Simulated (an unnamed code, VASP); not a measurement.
# Al17Cu29Si33 (liquid Cu37Al22Si42 at 1600 K): VASP beside the unnamed code

One calculation is typed for both programs; each brings its own data sets. How far apart do they land? The cell is taken from a series of runs on this material, whose earlier steps may have relaxed, scaled, displaced or heated it; both programs get it as it stands.

Program: the unnamed code. Level of theory: plane waves, with VASP 6.6.1 beside it; PBE. Results are calculated unless marked as measured.

**1. Set-up**

The cell holds 79 atoms: 29 Cu, 17 Al and 33 Si. Its edges and angles: a = 11.350 Å, b = 11.350 Å, c = 11.350 Å, α = 90.0°, β = 90.0°, γ = 90.0°. As first built, before any earlier steps moved the atoms or strained the cell (in the runner's words): 79 atoms (29 Cu, 17 Al, 33 Si) placed at random at 4.03 g/cm^3, melted at 2000 K for 10 ps at fixed volume with the MEAM Al-Si-Mg-Cu-Fe potential (Jelinek et al., Phys. Rev. B 85, 245102 (2012)). Snapshot at the end of a hold of 10 ps at 1600 K and zero pressure. Then every atom was moved at random, 0.05 A r.m.s. a Cartesian component (hydrogen 0.6 of that).

**2. VASP: single point, PBE**

With cell and atoms fixed, the geometry can't cause a difference; cores, projectors, grids and the points listed under the comparison can.

Lines of VASP's logs that name or quote its potential files are left out.

INCAR reads:

```
SYSTEM = Al17Cu29Si33
PREC = Accurate
ENCUT = 600
EDIFF = 1E-06
NELM = 120
ISMEAR = -1
SIGMA = 0.05
LREAL = Auto
ALGO = Normal
GGA = PE
NBANDS = 312
LASPH = .TRUE.
LORBIT = 11
LWAVE = .FALSE.
LCHARG = .FALSE.
ISIF = 2
GGA_COMPAT = .FALSE.
NCORE = 2
```

POSCAR reads:

```
Al17Cu29Si33
1.0
   11.3499600000      0.0000000000      0.0000000000
    0.0000000000     11.3499600000      0.0000000000
    0.0000000000      0.0000000000     11.3499600000
Cu Al Si
29 17 33
Direct
    0.6293800000      0.5135700000      0.5508500000
    0.8747500000      0.7055000000      0.7052900000
    0.8414000000      0.5371700000      0.4825000000
    0.6139300000      0.0198300000      0.7641900000
    0.3813100000      0.7999200000      0.0310400000
    0.3636700000      0.3742100000      0.0522700000
    0.1058000000      0.6346000000      0.6556800000
    0.2398300000      0.7347500000      0.9161700000
    0.3458200000      0.3706000000      0.7564100000
    0.5382100000      0.8558800000      0.2863900000
    0.4780400000      0.0459300000      0.3413700000
    0.4636200000      0.3553000000      0.4389500000
    0.6366000000      0.4290400000      0.3634400000
    0.0959200000      0.1332800000      0.3797700000
    0.2701700000      0.1410300000      0.7292500000
    0.5911300000      0.0053800000      0.9813400000
    0.1724800000      0.0624600000      0.0800300000
    0.7229100000      0.1118900000      0.5767300000
    0.1812000000      0.4394700000      0.5614100000
    0.7393100000      0.0205000000      0.1018800000
    0.6676600000      0.8489600000      0.4708200000
    0.9787200000      0.9063800000      0.9596400000
    0.3351500000      0.7142000000      0.2139300000
    0.6437400000      0.5492000000      0.8058700000
    0.7758100000      0.3491100000      0.9799800000
    0.9387400000      0.7436400000      0.2634100000
    0.7697900000      0.3392100000      0.2165900000
    0.4801200000      0.8261800000      0.6981900000
    0.2090600000      0.9145800000      0.5538800000
    0.6629900000      0.7408800000      0.6713100000
    0.8001600000      0.3046300000      0.4512800000
    0.1273700000      0.3854100000      0.1161900000
    0.8102800000      0.1070700000      0.8931200000
    0.9756100000      0.4116000000      0.9098500000
    0.9362600000      0.5266500000      0.1290200000
    0.6673900000      0.7638100000      0.1239600000
    0.4653600000      0.5743400000      0.0678700000
    0.9091400000      0.2615600000      0.6878900000
    0.7228900000      0.9995500000      0.3185000000
    0.9039100000      0.1727600000      0.2426200000
    0.0732600000      0.1225200000      0.8644900000
    0.0751100000      0.0971200000      0.5948600000
    0.6770400000      0.2993000000      0.7376500000
    0.8165800000      0.4976500000      0.7184600000
    0.8533200000      0.9231200000      0.6139900000
    0.7785000000      0.7504600000      0.9021000000
    0.7011100000      0.5409400000      0.0536900000
    0.3035200000      0.9060800000      0.8189300000
    0.5988400000      0.1876900000      0.2656100000
    0.8866600000      0.7887000000      0.0955600000
    0.2812800000      0.5753500000      0.4089300000
    0.8828300000      0.0440600000      0.4448700000
    0.3856000000      0.0167200000      0.0127000000
    0.2878200000      0.2158400000      0.9474700000
    0.5004300000      0.7170900000      0.4928200000
    0.3075200000      0.1079700000      0.2522700000
    0.3978500000      0.3001000000      0.2335600000
    0.1678100000      0.8509400000      0.1249800000
    0.0298700000      0.7498800000      0.8672900000
    0.5067200000      0.4384800000      0.8640600000
    0.2342200000      0.2797200000      0.4043400000
    0.3309000000      0.5951600000      0.8012200000
    0.3995700000      0.4932800000      0.5864000000
    0.3421200000      0.8545600000      0.3689300000
    0.7485300000      0.6259000000      0.2895100000
    0.1096000000      0.8784200000      0.3660300000
    0.9423300000      0.7329800000      0.4617600000
    0.4603400000      0.1866100000      0.7921200000
    0.1529700000      0.5956500000      0.0406500000
    0.3136800000      0.7427300000      0.6070800000
    0.5314600000      0.2382200000      0.0040900000
    0.0956700000      0.6646900000      0.2757800000
    0.9632500000      0.9708500000      0.2321500000
    0.0868000000      0.4312200000      0.7255500000
    0.5422000000      0.9907900000      0.5561100000
    0.4988800000      0.5615000000      0.2915900000
    0.9676300000      0.1792800000      0.0548500000
    0.5299000000      0.7526200000      0.8957700000
    0.3638600000      0.1311300000      0.5440300000
```

KPOINTS reads:

```
Automatic mesh
0
Gamma
1 1 1
0 0 0
```

Potentials, in the order of the species: Cu, Al and Si (PBE family, release 64).

Started as:

```bash
$ mpirun -np 8 vasp_gam
```

Numbers of over 12 decimals in the logs are rounded to 6 here.

Log:

```text
[banner, memory and clock lines left out]
running    8 mpi-ranks, on    1 nodes
[...]
LDA part: xc-table for (Slater+PW92), standard interpolation
 POSCAR, INCAR and KPOINTS ok, starting setup
[...]
entering main loop
       N       E                     dE             d eps       ncg     rms          rms(c)
DAV:   1     0.574555937212E+04    0.57456E+04   -0.23407E+05   624   0.225E+03
DAV:   2     0.103182310845E+04   -0.47137E+04   -0.45401E+04   624   0.546E+02
DAV:   3    -0.135384162569E+03   -0.11672E+04   -0.10602E+04   632   0.260E+02
DAV:   4    -0.341797119543E+03   -0.20641E+03   -0.18151E+03   992   0.113E+02
[...]
DAV:  20    -0.311485690779E+03    0.24884E-05   -0.57851E-05   784   0.107E-01    0.225E-02
DAV:  21    -0.311485689184E+03    0.15955E-05   -0.19741E-05   864   0.431E-02    0.886E-03
DAV:  22    -0.311485688762E+03    0.42127E-06   -0.51395E-06   560   0.231E-02
   1 F= -.31148569E+03 E0= -.31132917E+03  d E =-.313030E+00
```

Hardware: 8 MPI ranks of Intel Xeon Platinum 8259CL at 2.50GHz (Skylake/Cascade Lake), shared host.

From OUTCAR (step 2):

```text
  FREE ENERGIE OF THE ION-ELECTRON SYSTEM (eV)
  ---------------------------------------------------
  free  energy   TOTEN  =      -311.4856887622 eV

  energy  without entropy=     -311.1726587843  energy(sigma->0) =     -311.32917377

[... 1 further part left out ...]
```

The gap is under twice the smearing width, so the edge states are partly filled and the run can't tell a small gap from a semimetal.

[end of part 1 of 2]

[Lines on the potential files, build, host, timing and source positions are cut from VASP's logs without a mark.]

[Logs are printed without paths, hosts, clocks, repeated set-up lines and the standing remarks that a program may print on its own settings, such as how far it seeks lower states.]

[Hosts, paths, dates, database ids (printed as entryN), source tags and the programs' standing remarks are cut or masked in the printed files.]

[VASP runs that did not converge can be left out without a line of their own.]
